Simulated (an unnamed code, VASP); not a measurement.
# TiAl in two plane-wave programs

One calculation is typed for both programs; each brings its own data sets. How far apart do they land? The cell is taken from a series of runs on this material, whose earlier steps may have relaxed, scaled, displaced or heated it; both programs get it as it stands.

Program: the unnamed code. Level of theory: plane waves, with VASP 6.6.1 beside it; LDA. Results are calculated unless marked as measured.

### 1. The structure

Symmetry: P4/mmm, No. 123, tetragonal system. Conventional cell: a = 2.766 Å, b = 2.766 Å, c = 3.998 Å, α = 90.00°, β = 90.00°, γ = 90.00°. Ti has 4 Ti at 2.77 Å and 8 Al at 2.80 Å nearest. Al has 4 Al at 2.77 Å and 8 Ti at 2.80 Å nearest. Farther neighbours are not listed.

As a file:

```cif
data_structure
_symmetry_space_group_name_H-M 'P 1'
_symmetry_Int_Tables_number 1
_cell_length_a 2.7663
_cell_length_b 2.7663
_cell_length_c 3.9983
_cell_angle_alpha 90.000
_cell_angle_beta 90.000
_cell_angle_gamma 90.000
_cell_volume 30.60
loop_
_atom_site_label
_atom_site_type_symbol
_atom_site_fract_x
_atom_site_fract_y
_atom_site_fract_z
_atom_site_occupancy
Ti1 Ti 0.50000 0.50000 0.50000 1
Al2 Al 0.00000 0.00000 0.00000 1
```

### 2. VASP: zone-centre phonons, LDA

Second derivatives magnify differences that forces hide, and they need a tight electronic threshold.

Lines of VASP's logs that name or quote its potential files are left out.

Input file INCAR:

```
SYSTEM = TiAl
PREC = Accurate
ENCUT = 500
EDIFF = 1E-08
NELM = 120
ISMEAR = 1
SIGMA = 0.2
LREAL = .FALSE.
ALGO = Normal
GGA = CA
NBANDS = 13
LASPH = .TRUE.
LORBIT = 11
LWAVE = .FALSE.
LCHARG = .FALSE.
ISIF = 2
IBRION = 8
GGA_COMPAT = .FALSE.
KPAR = 2
```

Input file POSCAR:

```
TiAl
1.0
    2.7663336453      0.0000000000      0.0000000000
    0.0000000000      2.7663336453      0.0000000000
    0.0000000000      0.0000000000      3.9982829027
Ti Al
1 1
Direct
    0.5000000000      0.5000000000      0.5000000000
    0.0000000000      0.0000000000      0.0000000000
```

Input file KPOINTS:

```
Automatic mesh
0
Gamma
16 16 10
0 0 0
```

The projector-augmented-wave data sets are Ti_sv and Al (LDA family, release 64).

Started as:

```sh
$ mpirun -np 2 vasp_std
```

Numbers of over 12 decimals in the logs are rounded to 6 here.

Output:

```text
[banner, memory and clock lines left out]
running    2 mpi-ranks, on    1 nodes
 distrk:  each k-point on    1 cores,    2 groups
 distr:  one band on    1 cores,    1 groups

 POSCAR found type information on POSCAR TiAl
 POSCAR found :  2 types and       2 ions
 LDA part: xc-table for (Slater(with rela. corr.)+CA(PZ))
 , standard interpolation
 POSCAR, INCAR and KPOINTS ok, starting setup
 FFT: planning ... GRIDC
 FFT: planning ... GRID_SOFT
 FFT: planning ... GRID
 WAVECAR not read
 entering main loop
       N       E                     dE             d eps       ncg     rms          rms(c)
DAV:   1     0.105020619791E+03    0.10502E+03   -0.72547E+03  7072   0.114E+03
DAV:   2    -0.535337083095E+01   -0.11037E+03   -0.10632E+03  7273   0.316E+02
DAV:   3    -0.145471454729E+02   -0.91938E+01   -0.89579E+01 12405   0.793E+01
DAV:   4    -0.150853519511E+02   -0.53821E+00   -0.53573E+00  8457   0.154E+01
DAV:   5    -0.151033840067E+02   -0.18032E-01   -0.18027E-01 10025   0.275E+00    0.100E+01
DAV:   6    -0.137552517876E+02    0.13481E+01   -0.66032E+00  8468   0.318E+01    0.337E+00
DAV:   7    -0.136069781114E+02    0.14827E+00   -0.68796E-01  7862   0.998E+00    0.210E+00
DAV:   8    -0.135896514487E+02    0.17327E-01   -0.12185E-01  8437   0.381E+00    0.642E-01
DAV:   9    -0.135870085168E+02    0.26429E-02   -0.33950E-02  8176   0.266E+00    0.340E-01
DAV:  10    -0.135861508542E+02    0.85766E-03   -0.27003E-03  8548   0.630E-01    0.814E-02
DAV:  11    -0.135861103636E+02    0.40491E-04   -0.91106E-04  8942   0.343E-01    0.575E-02
DAV:  12    -0.135861004203E+02    0.99433E-05   -0.51759E-05  7911   0.904E-02    0.224E-02
DAV:  13    -0.135860984257E+02    0.19946E-05   -0.39996E-06  8819   0.212E-02    0.663E-03
DAV:  14    -0.135860981728E+02    0.25297E-06   -0.96053E-07  8289   0.123E-02    0.960E-04
DAV:  15    -0.135860981729E+02   -0.14165E-09   -0.68751E-08  8747   0.252E-03
   1 F= -.13586098E+02 E0= -.13585810E+02  d E =-.864760E-03
 Linear response reoptimize wavefunctions to high precision
DAV:   1    -0.135860981721E+02    0.83651E-09   -0.35548E-09  7531   0.739E-04
DAV:   2    -0.135860981721E+02   -0.65938E-11   -0.45871E-11  3961   0.699E-05
 Linear response DOF=           4
 Linear response progress:
  Degree of freedom:   1/  4
       N       E                     dE             d eps       ncg     rms          rms(c)
RMM:   1    -0.574205341063E+00   -0.57421E+00    0.28963E+01 12913   0.150E+02
RMM:   2    -0.534966711389E+00    0.39239E-01   -0.35374E-01 20826   0.495E+00    0.229E-01
RMM:   3    -0.532726071875E+00    0.22406E-02   -0.22332E-02 23813   0.122E+00    0.106E-01
RMM:   4    -0.533253772163E+00   -0.52770E-03   -0.11479E-02 26062   0.536E-01    0.238E-02
RMM:   5    -0.534368147912E+00   -0.11144E-02   -0.98067E-04 27304   0.170E-01    0.825E-03
RMM:   6    -0.534656109113E+00   -0.28796E-03   -0.14498E-04 28008   0.565E-02    0.444E-03
RMM:   7    -0.534862422707E+00   -0.20631E-03   -0.20409E-05 26111   0.224E-02    0.107E-03
RMM:   8    -0.534859781657E+00    0.26410E-05   -0.58820E-06 28063   0.982E-03    0.358E-04
RMM:   9    -0.534848053934E+00    0.11728E-04   -0.18578E-06 28498   0.418E-03    0.150E-04
RMM:  10    -0.534850832392E+00   -0.27785E-05   -0.11399E-06 28497   0.204E-03    0.743E-05
RMM:  11    -0.534852664767E+00   -0.18324E-05   -0.74750E-07 28786   0.113E-03    0.430E-05
RMM:  12    -0.534855430390E+00   -0.27656E-05   -0.58519E-07 26960   0.788E-04    0.345E-05
RMM:  13    -0.534853424414E+00    0.20060E-05   -0.47171E-07 26563   0.557E-04    0.294E-05
RMM:  14    -0.534853556093E+00   -0.13168E-06   -0.36323E-07 29767   0.406E-04    0.312E-05
RMM:  15    -0.534853519773E+00    0.36320E-07   -0.29142E-07 30084   0.314E-04    0.341E-05
 first order change of Fermi-energy   0.16618E-02
 force on displaced ion       1 direction 1 :  -4.812   0.000   0.000
 Linear response progress:
  Degree of freedom:   2/  4
       N       E                     dE             d eps       ncg     rms          rms(c)
RMM:   1    -0.810840804583E+00   -0.81084E+00    0.14212E+01  7307   0.143E+02
RMM:   2    -0.748169656909E+00    0.62671E-01   -0.36120E-01 11338   0.488E+00    0.214E-01
RMM:   3    -0.747169035485E+00    0.10006E-02   -0.25541E-02 12915   0.130E+00    0.944E-02
RMM:   4    -0.748728876863E+00   -0.15598E-02   -0.16383E-02 14631   0.568E-01    0.274E-02
RMM:   5    -0.749551635030E+00   -0.82276E-03   -0.49468E-04 14937   0.146E-01    0.179E-02
RMM:   6    -0.750516304415E+00   -0.96467E-03   -0.11796E-04 13947   0.638E-02    0.331E-03
RMM:   7    -0.750580828208E+00   -0.64524E-04   -0.19127E-05 15290   0.234E-02    0.166E-03
RMM:   8    -0.750678214983E+00   -0.97387E-04   -0.78960E-06 14734   0.120E-02    0.434E-04
RMM:   9    -0.750695459004E+00   -0.17244E-04   -0.17789E-06 15742   0.490E-03    0.177E-04
RMM:  10    -0.750700245815E+00   -0.47868E-05   -0.12542E-06 15804   0.250E-03    0.626E-05
RMM:  11    -0.750696826794E+00    0.34190E-05   -0.10018E-06 15911   0.139E-03    0.269E-05
RMM:  12    -0.750697158284E+00   -0.33149E-06   -0.76041E-07 16738   0.960E-04    0.374E-05
RMM:  13    -0.750696007532E+00    0.11508E-05   -0.62607E-07 14731   0.718E-04    0.724E-05
RMM:  14    -0.750699283970E+00   -0.32764E-05   -0.50849E-07 13194   0.640E-04    0.122E-05
[...]
RMM:  22    -0.750699538971E+00    0.59318E-07   -0.18529E-07 12581   0.195E-04    0.216E-06
RMM:  23    -0.750699544702E+00   -0.57313E-08   -0.16724E-07 11904   0.175E-04    0.221E-06
RMM:  24    -0.750699547004E+00   -0.23017E-08   -0.15215E-07  7971   0.158E-04    0.302E-06
RMM:  25    -0.750699578351E+00   -0.31347E-07   -0.13678E-07 10916   0.145E-04    0.263E-06
RMM:  26    -0.750699584602E+00   -0.62506E-08   -0.12558E-07  7390   0.132E-04    0.291E-06
RMM:  27    -0.750699583780E+00    0.82141E-09   -0.11278E-07  5138   0.121E-04    0.335E-06
RMM:  28    -0.750699587074E+00   -0.32936E-08   -0.10429E-07  7316   0.112E-04    0.355E-06
RMM:  29    -0.750699586198E+00    0.87607E-09   -0.92899E-08  4893   0.104E-04    0.405E-06
 first order change of Fermi-energy   0.11786E-02
 force on displaced ion       1 direction 3 :  -0.000   0.000  -6.461
 Linear response progress:
  Degree of freedom:   3/  4
       N       E                     dE             d eps       ncg     rms          rms(c)
RMM:   1    -0.391279213165E-02   -0.39128E-02   -0.17821E-03 22659   0.672E-01
RMM:   2    -0.398691346486E-02   -0.74121E-04   -0.29098E-04 24412   0.113E-01    0.378E-02
RMM:   3    -0.401657956998E-02   -0.29666E-04   -0.62903E-05 25379   0.467E-02    0.223E-02
RMM:   4    -0.409235677044E-02   -0.75777E-04   -0.24718E-05 25049   0.334E-02    0.366E-03
RMM:   5    -0.409354063752E-02   -0.11839E-05   -0.41350E-06 27114   0.120E-02    0.136E-03
RMM:   6    -0.409489903814E-02   -0.13584E-05   -0.56190E-07 28521   0.447E-03    0.334E-04
RMM:   7    -0.409469675744E-02    0.20228E-06   -0.10715E-07 28049   0.168E-03    0.144E-04
RMM:   8    -0.409476460322E-02   -0.67846E-07   -0.37492E-08 29222   0.667E-04    0.109E-04
RMM:   9    -0.409478578357E-02   -0.21180E-07   -0.11362E-08 29884   0.274E-04    0.928E-05
RMM:  10    -0.409483746635E-02   -0.51683E-07   -0.82336E-09 25409   0.211E-04    0.295E-05
RMM:  11    -0.409481732106E-02    0.20145E-07   -0.83337E-11 27309   0.911E-05    0.114E-05
RMM:  12    -0.409481334458E-02    0.39765E-08   -0.60855E-09 30141   0.369E-05    0.385E-06
 first order change of Fermi-energy   0.13891E-03
 force on displaced ion       2 direction 1 :  -4.812   0.000   0.000
 Linear response progress:
  Degree of freedom:   4/  4
       N       E                     dE             d eps       ncg     rms          rms(c)
RMM:   1    -0.126132640658E-01   -0.12613E-01    0.12155E-02 12239   0.171E+00
RMM:   2    -0.113794743644E-01    0.12338E-02   -0.19800E-03 13165   0.303E-01    0.985E-02
RMM:   3    -0.110492547925E-01    0.33022E-03   -0.10483E-03 12988   0.180E-01    0.372E-02
RMM:   4    -0.111987580152E-01   -0.14950E-03   -0.27608E-04 13779   0.979E-02    0.129E-02
RMM:   5    -0.112220595574E-01   -0.23302E-04   -0.28613E-05 14370   0.390E-02    0.369E-03
RMM:   6    -0.112450813724E-01   -0.23022E-04   -0.63029E-06 15146   0.180E-02    0.110E-03
RMM:   7    -0.112396775428E-01    0.54038E-05   -0.12177E-06 14867   0.704E-03    0.361E-04
RMM:   8    -0.112397327072E-01   -0.55164E-07   -0.32380E-07 15909   0.309E-03    0.274E-04
RMM:   9    -0.112395005366E-01    0.23217E-06    0.21746E-08 14929   0.133E-03    0.125E-04
RMM:  10    -0.112398470828E-01   -0.34655E-06   -0.11397E-08 15511   0.560E-04    0.582E-05
RMM:  11    -0.112398464022E-01    0.68065E-09   -0.80409E-08 16364   0.242E-04    0.289E-05
 first order change of Fermi-energy   0.96745E-04
 force on displaced ion       2 direction 3 :   0.000  -0.000  -6.471
 Linear response finished
```

Hardware: 2 MPI ranks of Intel Xeon Platinum 8488C (Sapphire Rapids), shared host.

OUTCAR, selected parts (step 2):

```text
ion  position               nearest neighbor table
   1  0.500  0.500  0.500-   2 2.80   2 2.80   2 2.80   2 2.80   2 2.80   2 2.80   2 2.80   2 2.80

  LATTYP: Found a simple tetragonal cell.
 ALAT       =     2.7663336453
 C/A-ratio  =     1.4453364689

 Subroutine GETGRP returns: Found 16 space group operations
 (whereof 16 operations were pure point group operations)

The static configuration has the point symmetry D_4h.

 Found    270 irreducible k-points:

   k-points           NKPTS =    270   k-points in BZ     NKDIM =    270   number of bands    NBANDS=     13

   dimension x,y,z NGX =    20 NGY =   20 NGZ =   30
   dimension x,y,z NGXF=    40 NGYF=   40 NGZF=   60

   ENCUT  =  500.0 eV  36.75 Ry    6.06 a.u.   5.04  5.04  7.29*2*pi/ulx,y,z

   NELECT =      15.0000    total number of electrons

 k-points in reciprocal lattice and weights: Automatic mesh
   0.00000000  0.00000000  0.00000000       0.000
   0.06250000  0.00000000  0.00000000       0.002
   0.12500000  0.00000000  0.00000000       0.002
   0.18750000  0.00000000  0.00000000       0.002
   0.25000000  0.00000000  0.00000000       0.002
   0.31250000  0.00000000  0.00000000       0.002
   0.37500000  0.00000000  0.00000000       0.002
   0.43750000  0.00000000  0.00000000       0.002
   0.50000000  0.00000000  0.00000000       0.001
[...]
0.50000000  0.43750000  0.50000000       0.002
   0.50000000  0.50000000  0.50000000       0.000

 average (electrostatic) potential at core
       1 -71.6493       2 -68.9047

  Total        0.0219267      0.0219267      0.0258353      0.0000000      0.0000000      0.0000000
  in kB        1.1481579      1.1481579      1.3528226      0.0000000      0.0000000      0.0000000
  external PRESSURE =       1.2163795 kB  Pullay stress =       0.0000000 kB

  energy-cutoff  :      500.00
  volume of cell :       30.60
      direct lattice vectors                 reciprocal lattice vectors
     2.766333645  0.000000000  0.000000000     0.361489295  0.000000000  0.000000000
     0.000000000  2.766333645  0.000000000     0.000000000  0.361489295  0.000000000
     0.000000000  0.000000000  3.998282903     0.000000000  0.000000000  0.250107365

 POSITION                                       TOTAL-FORCE (eV/Angst)
 -----------------------------------------------------------------------------------
      1.38317      1.38317      1.99914         0.000000      0.000000      0.000000
      0.00000      0.00000      0.00000         0.000000      0.000000      0.000000
 -----------------------------------------------------------------------------------
    total drift:                               -0.000000      0.000000      0.000000

 Eigenvectors and eigenvalues of the dynamical matrix
 ----------------------------------------------------

   1 f  =    9.570811 THz    60.135177 2PiTHz  319.247878 cm-1    39.581674 meV
             X         Y         Z           dx          dy          dz
      1.383167  1.383167  1.999141     0.000000    0.000000   -0.600042
      0.000000  0.000000  0.000000    -0.000000    0.000000    0.799969

   2 f  =    8.255268 THz    51.869377 2PiTHz  275.366090 cm-1    34.141029 meV
             X         Y         Z           dx          dy          dz
      1.383167  1.383167  1.999141     0.000000   -0.600340    0.000000
      0.000000  0.000000  0.000000     0.000000    0.799745    0.000000

   3 f  =    8.255268 THz    51.869377 2PiTHz  275.366090 cm-1    34.141029 meV
             X         Y         Z           dx          dy          dz
      1.383167  1.383167  1.999141     0.600340   -0.000000    0.000000
      0.000000  0.000000  0.000000    -0.799745    0.000000    0.000000

   4 f/i=    0.000060 THz     0.000375 2PiTHz    0.001990 cm-1     0.000247 meV
             X         Y         Z           dx          dy          dz
      1.383167  1.383167  1.999141     0.000000   -0.799745    0.000000
      0.000000  0.000000  0.000000     0.000000   -0.600340    0.000000

   5 f/i=    0.000060 THz     0.000375 2PiTHz    0.001990 cm-1     0.000247 meV
             X         Y         Z           dx          dy          dz
      1.383167  1.383167  1.999141    -0.799745   -0.000000   -0.000000
      0.000000  0.000000  0.000000    -0.600340   -0.000000    0.000000

   6 f/i=    0.003637 THz     0.022849 2PiTHz    0.121302 cm-1     0.015040 meV
             X         Y         Z           dx          dy          dz
      1.383167  1.383167  1.999141    -0.000000    0.000000    0.799969
      0.000000  0.000000  0.000000     0.000000    0.000000    0.600042

 ELASTIC MODULI CONTR FROM IONIC RELAXATION (kBar)
 Direction    XX          YY          ZZ          XY          YZ          ZX
 --------------------------------------------------------------------------------
 XX           0.0000      0.0000      0.0000      0.0000      0.0000      0.0000
 YY           0.0000      0.0000      0.0000      0.0000      0.0000      0.0000
 ZZ           0.0000      0.0000      0.0000      0.0000      0.0000      0.0000
 XY           0.0000      0.0000      0.0000      0.0000      0.0000      0.0000
 YZ           0.0000      0.0000      0.0000      0.0000      0.0000      0.0000
 ZX           0.0000      0.0000      0.0000      0.0000      0.0000      0.0000
 --------------------------------------------------------------------------------
```

This run has no spin polarisation. Its electron count is odd, so without a moment it is a metal by construction. Energies printed during the response cycles are not total energies of the cell.

(Part 1 of 2 ends here.)

[Lines on the potential files, build, host, timing and source positions are cut from VASP's logs without a mark.]

[Logs are printed without paths, hosts, clocks, repeated set-up lines and the standing remarks that a program may print on its own settings, such as how far it seeks lower states.]

[Hosts, paths, dates, database ids (printed as entryN), source tags and the programs' standing remarks are cut or masked in the printed files.]

[VASP runs that did not converge can be left out without a line of their own.]
